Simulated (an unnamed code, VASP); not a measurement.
# SnAs: VASP beside the unnamed code, part 2 of 2

One calculation is typed for both programs; each brings its own data sets. How far apart do they land? The cell is taken from a series of runs on this material, whose earlier steps may have relaxed, scaled, displaced or heated it; both programs get it as it stands.

VASP 6.6.1 and the unnamed code.

So far: Starting point; VASP: elastic constants, PBEsol.

## (3) the unnamed code: elastic constants, PBEsol

Level of this step: the unnamed code beside VASP: Kohn-Sham DFT, plane waves, PBEsol (unnamed code).

The unnamed code runs on its default PAW (the set named soft_2) files.

The same cell, functional, mesh and smearing now go to the unnamed code.

File input.yaml:

```yaml
crystal:
  lattice:
    - [0.0, 2.8580236572, 2.8580236572]
    - [2.8580236572, 0.0, 2.8580236572]
    - [2.8580236572, 2.8580236572, 0.0]
  atoms:
    - { symbol: Sn, position: [0.5, 0.5, 0.5] }
    - { symbol: As, position: [0.0, 0.0, 0.0] }
kpoints:
  mp_grid: { grid: [16, 16, 16] }
hamiltonian:
  xc: pbesol
scf:
  occupations: { method: fermi_dirac, width: 0.15 }
output:
  forces: true
  stress: true
  eigenvalues: true
elastic:
  mode: relaxed_ion
  amplitude: 0.01
basis:
  ecutwfc: 320
```

Started as:

```sh
$ dft run input.yaml --threads 8 --pin off --max-ram 14336MiB --backend cpu --events-out ev --progress --plain --runs-dir out
```

Numbers of over 12 decimals in the logs are rounded to 6 here.

Log:

```text
Warning: basis.ecutwfc = 320 eV is below the records' recommended 420 eV, and the density's cutoff is lower with it unless basis.ecutrho_ratio is high enough to keep the records' density cutoff: compare with a run at a higher cutoff
band count auto-derived: 20 (N_el = 29.0; filled up to band 15; 19 by the electrons, moments and atoms)
Engine: dft, aarch64-unknown-linux-gnu
Pseudopotentials: kind: paw
Pseudopotential: Sn, paw, valence charge 14, recommended cutoff 420 eV (normal), Sn.paw
Pseudopotential: As, paw, valence charge 15, recommended cutoff 420 eV (normal), As.paw
Functional definition: PBEsol
  exchange = pbesol_x
  correlation = pbesol_c
Crystal: 2 atoms, lattice volume = 46.690 Å³
Basis set: ecut = 320 eV, 609 PW (Γ), exchange–correlation on 48×48×48 points (8 copies of the dense FFT grid, shifted against one another)
Bands: 20, of which v1, the nominal top of the filled ones, is band 15 counted from 1 (14 counted from 0)
Symmetry: 48 space group operations
Space group: Fm-3m (ITA 225), of the structure as read, at distance tolerance 3.6e-5 Å
k-points: 145 of 4096
Non-local potential: Sn, projectors of the file, l = 0: 2, l = 1: 2, l = 2: 2, l = 3: 2
Non-local potential: As, projectors of the file, l = 0: 2, l = 1: 2, l = 2: 3, l = 3: 1
PAW form: soft (Blöchl's): semilocal exchange-correlation on the pseudo side does not see the compensation charge
PAW frozen core: Sn, regenerated for the run's functional, and the local potential with it (the file was generated under x = pbe(κ = 0.804, μ = 0.219515), c = pbe(β = 0.066725))
PAW frozen core: As, regenerated for the run's functional, and the local potential with it (the file was generated under x = pbe(κ = 0.804, μ = 0.219515), c = pbe(β = 0.066725))
PAW one-centre angular grid: Sn, 590 points (default); XC on 64 Gauss nodes
PAW one-centre angular grid: As, 590 points (default); XC on 64 Gauss nodes
Initial density: superposition of atomic densities (neutral atoms: chi_scale 0, normalization atom), corrected by the library's trained network
Initial wavefunctions: pseudopotential atomic-orbital guess
Functional: x = pbesol(κ = 0.804, μ = 0.123457), c = pbesol(β = 0.046)
SCF iter   1: F=—  HF=-10762.974141 eV  |F-HF|=—  |Δ(HF+E_count)|=         —  Δρ=3.30e-3  dr2=6.84e-3  ethr=1.77e-3  ⟨swp⟩=5.4  Hψ=13366  notcnv=0
preconditioner: auto → Kerker (q_TF=auto, 2.520 Å⁻¹)  [metal: Δε(μ)=0.135 eV  Ē_g=19.211 eV  σ=0.150 eV  W_gap=0.22  n_scr=14 (ndim 8)  ℏωp=23.7 eV  f_vac=0.000  D(μ)=0.71/eV (n_scr^D=0)]
SCF iter   2: F=—  HF=-10762.970274 eV  |F-HF|=—  |Δ(HF+E_count)|=   3.87e-3  Δρ=1.94e-3  dr2=2.16e-3  ethr=2.36e-5  ⟨swp⟩=2.0  Hψ=5368  notcnv=0
SCF iter   3: F=—  HF=-10762.969750 eV  |F-HF|=—  |Δ(HF+E_count)|=   5.23e-4  Δρ=6.89e-4  dr2=3.84e-4  ethr=7.45e-6  ⟨swp⟩=2.0  Hψ=3616  notcnv=0
SCF iter   4: F=—  HF=-10762.969707 eV  |F-HF|=—  |Δ(HF+E_count)|=   4.33e-5  Δρ=2.66e-4  dr2=3.73e-5  ethr=1.33e-6  ⟨swp⟩=2.0  Hψ=3319  notcnv=0  defer=1
SCF iter   5: F=—  HF=-10762.969718 eV  |F-HF|=—  |Δ(HF+E_count)|=   1.04e-5  Δρ=8.24e-5  dr2=4.28e-6  ethr=1.29e-7  ⟨swp⟩=1.9  Hψ=3191  notcnv=0  defer=1
SCF iter   6: F=—  HF=-10762.969718 eV  |F-HF|=—  |Δ(HF+E_count)|=   2.04e-7  Δρ=1.78e-5  dr2=2.19e-7  ethr=1.48e-8  ⟨swp⟩=2.0  Hψ=3439  notcnv=0  defer=1
SCF iter   7: F=—  HF=-10762.969717 eV  |F-HF|=—  |Δ(HF+E_count)|=   3.83e-7  Δρ=4.69e-6  dr2=8.14e-9  ethr=7.56e-10  ⟨swp⟩=3.0  Hψ=5090  notcnv=0  defer=1
SCF iter   8: F=—  HF=-10762.969717 eV  |F-HF|=—  |Δ(HF+E_count)|=   3.01e-9  Δρ=1.35e-6  dr2=4.23e-10  ethr=2.81e-11  ⟨swp⟩=2.6  Hψ=5202  notcnv=0  defer=1
SCF iter   9: F=—  HF=-10762.969717 eV  |F-HF|=—  |Δ(HF+E_count)|=  3.20e-10  Δρ=1.04e-7  dr2=4.98e-12  ethr=1.46e-12  ⟨swp⟩=2.6  Hψ=4981  notcnv=0  defer=1
SCF iter  10: F=—  HF=-10762.969717 eV  |F-HF|=—  |Δ(HF+E_count)|=    0.00e0  Δρ=2.18e-8  dr2=2.22e-13  ethr=1.72e-14 (applied; sched 1.00e-12)  ⟨swp⟩=2.1  Hψ=4735  notcnv=0  defer=9
[...]
SCF 1 converged in 11 iterations: F = -10762.969717 eV  dr2 = 3.98e-15
  greatest PAW one-centre occupation: 0.999 electrons in one spin orbital (limit 2), on the As atom at site 1 (counted from 0), in its partial waves of l = 2
Crystal: 2 atoms, lattice volume = 45.757 Å³
Basis set: ecut = 320 eV, 601 PW (Γ), exchange–correlation on 48×48×48 points (8 copies of the dense FFT grid, shifted against one another)
Symmetry: 16 space group operations
k-points: 349 of 4096
Initial density: handed on by an earlier stage of this run
Initial wavefunctions: those handed on with the density
[...]
SCF 6 converged in 9 iterations: F = -10762.968251 eV  dr2 = 4.43e-14
[...]
preconditioner: auto → Kerker (q_TF=auto, 2.520 Å⁻¹)  [metal: Δε(μ)=0.032 eV  Ē_g=19.238 eV  σ=0.150 eV  W_gap=0.05  n_scr=14 (ndim 8)  ℏωp=23.7 eV  f_vac=0.000  D(μ)=0.71/eV (n_scr^D=0)]
[...]
SCF 7 converged in 8 iterations: F = -10762.968251 eV  dr2 = 9.46e-14
Crystal: 2 atoms, lattice volume = 46.689 Å³
[...]
preconditioner: auto → Kerker (q_TF=auto, 2.520 Å⁻¹)  [metal: Δε(μ)=0.057 eV  Ē_g=19.234 eV  σ=0.150 eV  W_gap=0.09  n_scr=14 (ndim 8)  ℏωp=23.7 eV  f_vac=0.000  D(μ)=0.71/eV (n_scr^D=0)]
[...]
SCF iter   3: F=—  HF=-10762.969372 eV  |F-HF|=—  |Δ(HF+E_count)|=   2.98e-8  Δρ=1.44e-7  dr2=1.17e-11  ethr=1.00e-12  ⟨swp⟩=1.5  Hψ=12837  notcnv=0  defer=6
SCF iter   4: F=—  HF=-10762.969372 eV  |F-HF|=—  |Δ(HF+E_count)|=  7.28e-12  Δρ=3.50e-8  dr2=8.38e-13  ethr=4.04e-14 (applied; sched 1.00e-12)  ⟨swp⟩=2.0  Hψ=21445  notcnv=0  defer=20
SCF iter   5: F=—  HF=-10762.969372 eV  |F-HF|=—  |Δ(HF+E_count)|=  1.82e-12  Δρ=1.86e-8  dr2=1.24e-13  ethr=1.00e-12  ⟨swp⟩=4.3  Hψ=42556  notcnv=0
SCF iter   6: F=-10762.969372 eV  HF=-10762.969372 eV  |F-HF|=3.64e-12  |Δ(HF+E_count)|=  3.64e-12  Δρ=6.74e-9  dr2=1.76e-14  ethr=1.00e-12  ⟨swp⟩=3.9  Hψ=33857  notcnv=0
SCF 8 converged in 6 iterations: F = -10762.969372 eV  dr2 = 1.76e-14
SCF iter   1: F=—  HF=-10762.969372 eV  |F-HF|=—  |Δ(HF+E_count)|=         —  Δρ=1.07e-5  dr2=1.81e-9  ethr=1.00e-12  ⟨swp⟩=10.9  Hψ=106253  notcnv=0  defer=4
SCF iter   2: F=—  HF=-10762.969372 eV  |F-HF|=—  |Δ(HF+E_count)|=   8.52e-8  Δρ=5.48e-6  dr2=5.32e-10  ethr=1.00e-12  ⟨swp⟩=1.1  Hψ=17437  notcnv=0  defer=4
SCF iter   3: F=—  HF=-10762.969372 eV  |F-HF|=—  |Δ(HF+E_count)|=   2.98e-8  Δρ=1.43e-7  dr2=1.16e-11  ethr=1.00e-12  ⟨swp⟩=1.5  Hψ=12806  notcnv=0  defer=4
SCF iter   4: F=—  HF=-10762.969372 eV  |F-HF|=—  |Δ(HF+E_count)|=  3.64e-12  Δρ=3.83e-8  dr2=1.07e-12  ethr=3.98e-14 (applied; sched 1.00e-12)  ⟨swp⟩=2.0  Hψ=21429  notcnv=0  defer=21
SCF iter   5: F=—  HF=-10762.969372 eV  |F-HF|=—  |Δ(HF+E_count)|=    0.00e0  Δρ=1.89e-8  dr2=1.30e-13  ethr=1.00e-12  ⟨swp⟩=4.5  Hψ=42819  notcnv=0
SCF iter   6: F=-10762.969372 eV  HF=-10762.969372 eV  |F-HF|=0.00e0  |Δ(HF+E_count)|=  1.82e-12  Δρ=6.84e-9  dr2=1.73e-14  ethr=1.00e-12  ⟨swp⟩=3.9  Hψ=34021  notcnv=0
SCF 9 converged in 6 iterations: F = -10762.969372 eV  dr2 = 1.73e-14
SCF converged after 11 iterations
Free energy (F): -10762.969717 eV
Harris-Foulkes:  -10762.969717 eV  (|F-HF|=3.64e-12)
Internal energy: -10762.916310 eV  (E = F + TS)
E sigma→0 (E₀):  -10762.943014 eV
Entropy (-TS):   -0.053407 eV (-26.704 meV/atom)
Fermi energy:    10.972949 eV
--- Per-component energies (eV) ---
  E_band       = -300.169185
  E_kinetic    = 290.602253
  E_local      = -2472.543047  (includes V_loc(G=0)·N_el)
  E_nonlocal   = -698.209487
  E_hartree    = 1440.749818
  E_xc         = -458.417230
  E_vxc        = -176.783570  (∫ρ·V_xc dr)
  E_paw        = -5858.578750  (= ΣΔE_a)
  E_vpaw       = -124.735106  (= ΣTr[D̂ρ^β])
  E_aug_tail   = 0.000133  (compensation charges beyond the density's cutoff)
  E_ewald      = -3007.771268
  E_core_change = 1.251268  (= ΣΔE_core)
  E_smearing   = -0.053407  (= −TS)
  E_closure    = 0.000000  (closes the sum)
  Σ components = -10762.969717   (vs F -10762.969717, Δ=0.00e0)
--- Forces (eV/Å), atoms counted from 1 ---
  atom   1  Sn     0.00000000    -0.00000000    -0.00000000
  atom   2  As    -0.00000000     0.00000000     0.00000000
  max |Σ_I F_I| component: 6.17e-29 eV/Å
--- Stress (GPa, compression-positive) ---
        0.077373       0.000000       0.000000
       -0.000000       0.077373       0.000000
        0.000000       0.000000       0.077373
  P = ⅓ Tr σ = 0.0774 GPa (0.774 kbar)
--- Band table (eV; the first three rows and the last of 145) ---
  k-point 0: bands = [... 11 lower, 8.3374, 9.9135, 9.9135, 9.9135, 16.4955, 16.4955, 16.4955, 17.0197, ... 1 higher]
  k-point 1: bands = [... 11 lower, 7.8831, 9.9181, 9.9181, 10.2767, 16.1348, 16.1588, 16.1588, 17.0442, ... 1 higher]
  k-point 2: bands = [... 11 lower, 7.0152, 9.9351, 9.9351, 10.8637, 15.4720, 15.4720, 15.5245, 17.0237, ... 1 higher]
  k-point 144: bands = [... 11 lower, 3.9194, 6.1420, 6.1420, 11.9172, 13.1740, 16.9691, 16.9691, 19.8691, ... 1 higher]
--- Elastic constants: 2 strain directions × 4 members + reference (group order 48) ---
  dense FFT box of the reference and of every strained cell: 24×24×24
  strains applied: 11, 23; error gains: componentwise 1.00 (the most a stress slope's error grows in a printed constant), spectral 1.73 (1 for all six strains in a standard setting)
  C = ∂σ_k/∂η_j (tension-positive GPa; Voigt order 11 22 33 23 13 12):
       161.276     27.376     27.376     -0.000      0.000      0.000
        27.376    161.276     27.376     -0.000     -0.000      0.000
        27.376     27.376    161.276      0.000      0.000     -0.000
        -0.000     -0.000      0.000     25.760     -0.000     -0.000
         0.000     -0.000      0.000      0.000     25.760      0.000
        -0.000      0.000     -0.000     -0.000     -0.000     25.760
  reference stress σ⁰ (GPa):     -0.077     -0.077     -0.077     -0.000     -0.000      0.000
  C* (energy form; C + prestress term) asymmetry max|C*_kj − C*_jk| = 7.105e-15 GPa — a small one proves nothing (zero by symmetry where the batch's group is 432, −43m or m−3m); a large one is finite-difference/SCF noise where every solve meets its electron count
  moduli (Voigt/Reuss/Hill, GPa): K = 72.01/72.01/72.01   G = 42.24/34.17/38.20   E = 97.39   ν = 0.275
  mechanically stable: yes (min eigenvalue of sym C = 25.76 GPa)
  strain η (Voigt 11):  stress-route row diagonal C_11 = 161.28 GPa, energy-path curvature d²(F+E_count+ΔE)/dδ²/Ω₀ = 161.54 GPa
    cells at ±δ against ±2δ: C11 161.54 and 162.33 GPa, apart by 0.49 % of the column's largest entry
         δ    σ_11 (GPa)             F (eV)   n_scf  n_hpsi   n_pw
    -2.000e-2      -3.7170      -10762.9591208      10  148692    608   relax 0 steps, max|allowed force component| 1.48e-30 eV/Å
    -1.000e-2      -1.7909      -10762.9669899       6  132558    620   relax 0 steps, max|allowed force component| 3.19e-29 eV/Å
     1.000e-2       1.4398      -10762.9677245       5  125339    636   relax 0 steps, max|allowed force component| 4.93e-29 eV/Å
     2.000e-2       2.7762      -10762.9615120       9  137852    636   relax 0 steps, max|allowed force component| 9.22e-30 eV/Å
  strain η (Voigt 23):  stress-route row diagonal C_44 = 25.76 GPa, energy-path curvature d²(F+E_count+ΔE)/dδ²/Ω₀ = 26.12 GPa
    cells at ±δ against ±2δ: C44 25.75 and 25.70 GPa, apart by 0.18 % of the column's largest entry
         δ    σ_23 (GPa)             F (eV)   n_scf  n_hpsi   n_pw
    -2.000e-2      -0.5140      -10762.9682511       9  240396    620   relax 0 steps, max|allowed force component| 7.85e-29 eV/Å
    -1.000e-2      -0.2575      -10762.9693721       6  245947    620   relax 0 steps, max|allowed force component| 1.27e-29 eV/Å
     1.000e-2       0.2575      -10762.9693721       6  240472    620   relax 0 steps, max|allowed force component| 5.34e-29 eV/Å
     2.000e-2       0.5140      -10762.9682511       8  235681    620   relax 0 steps, max|allowed force component| 1.44e-28 eV/Å
```

Run time: 17 s. Hardware: 8 threads of Arm Neoverse V2, shared host; peak memory 0.65 GiB.

## (4) Comparison

Known differences besides the potentials themselves: the data sets hold 29 valence electrons in the unnamed code (on its default PAW (the set named soft_2) files) and 19 in VASP; the cutoff is 320 eV in the unnamed code and 500 eV in VASP; the unnamed code makes its cores anew for this functional, VASP keeps those of its PBE data sets; VASP takes each elastic constant from one size of strain, the unnamed code from those that its log lists; the unnamed code's log warns that its cutoff lies below the recommended one. Total energies have different zeros and are not compared.

Compared:

```tsv
quantity	unnamed code	VASP	difference
C11 (GPa)	161.3	162.3	-0.62 %
C22 (GPa)	161.3	162.3	-0.62 %
C33 (GPa)	161.3	162.3	-0.62 %
C12 (GPa)	27.4	28.1	-2.58 %
C13 (GPa)	27.4	28.1	-2.58 %
C23 (GPa)	27.4	28.1	-2.58 %
C44 (GPa)	25.8	25.9	-0.62 %
C55 (GPa)	25.8	25.9	-0.62 %
C66 (GPa)	25.8	25.9	-0.62 %
```

## (5) Summary of results

```
difference in C12 (elastic constants, PBEsol) : -2.6 %
```

The difference in C12 is -2.6 % (elastic constants, PBEsol), within the 5 % picked in this series as the mark of a large difference. The data sets hold unlike numbers of valence electrons (29 in the unnamed code and 19 in VASP), so part of the differences may come from the potentials. How closely two codes agree says nothing of how well the functional describes the real material.

[Lines on the potential files, build, host, timing and source positions are cut from VASP's logs without a mark.]

[Logs are printed without paths, hosts, clocks, repeated set-up lines and the standing remarks that a program may print on its own settings, such as how far it seeks lower states.]

[Hosts, paths, dates, database ids (printed as entryN), source tags and the programs' standing remarks are cut or masked in the printed files.]

[VASP runs that did not converge can be left out without a line of their own.]
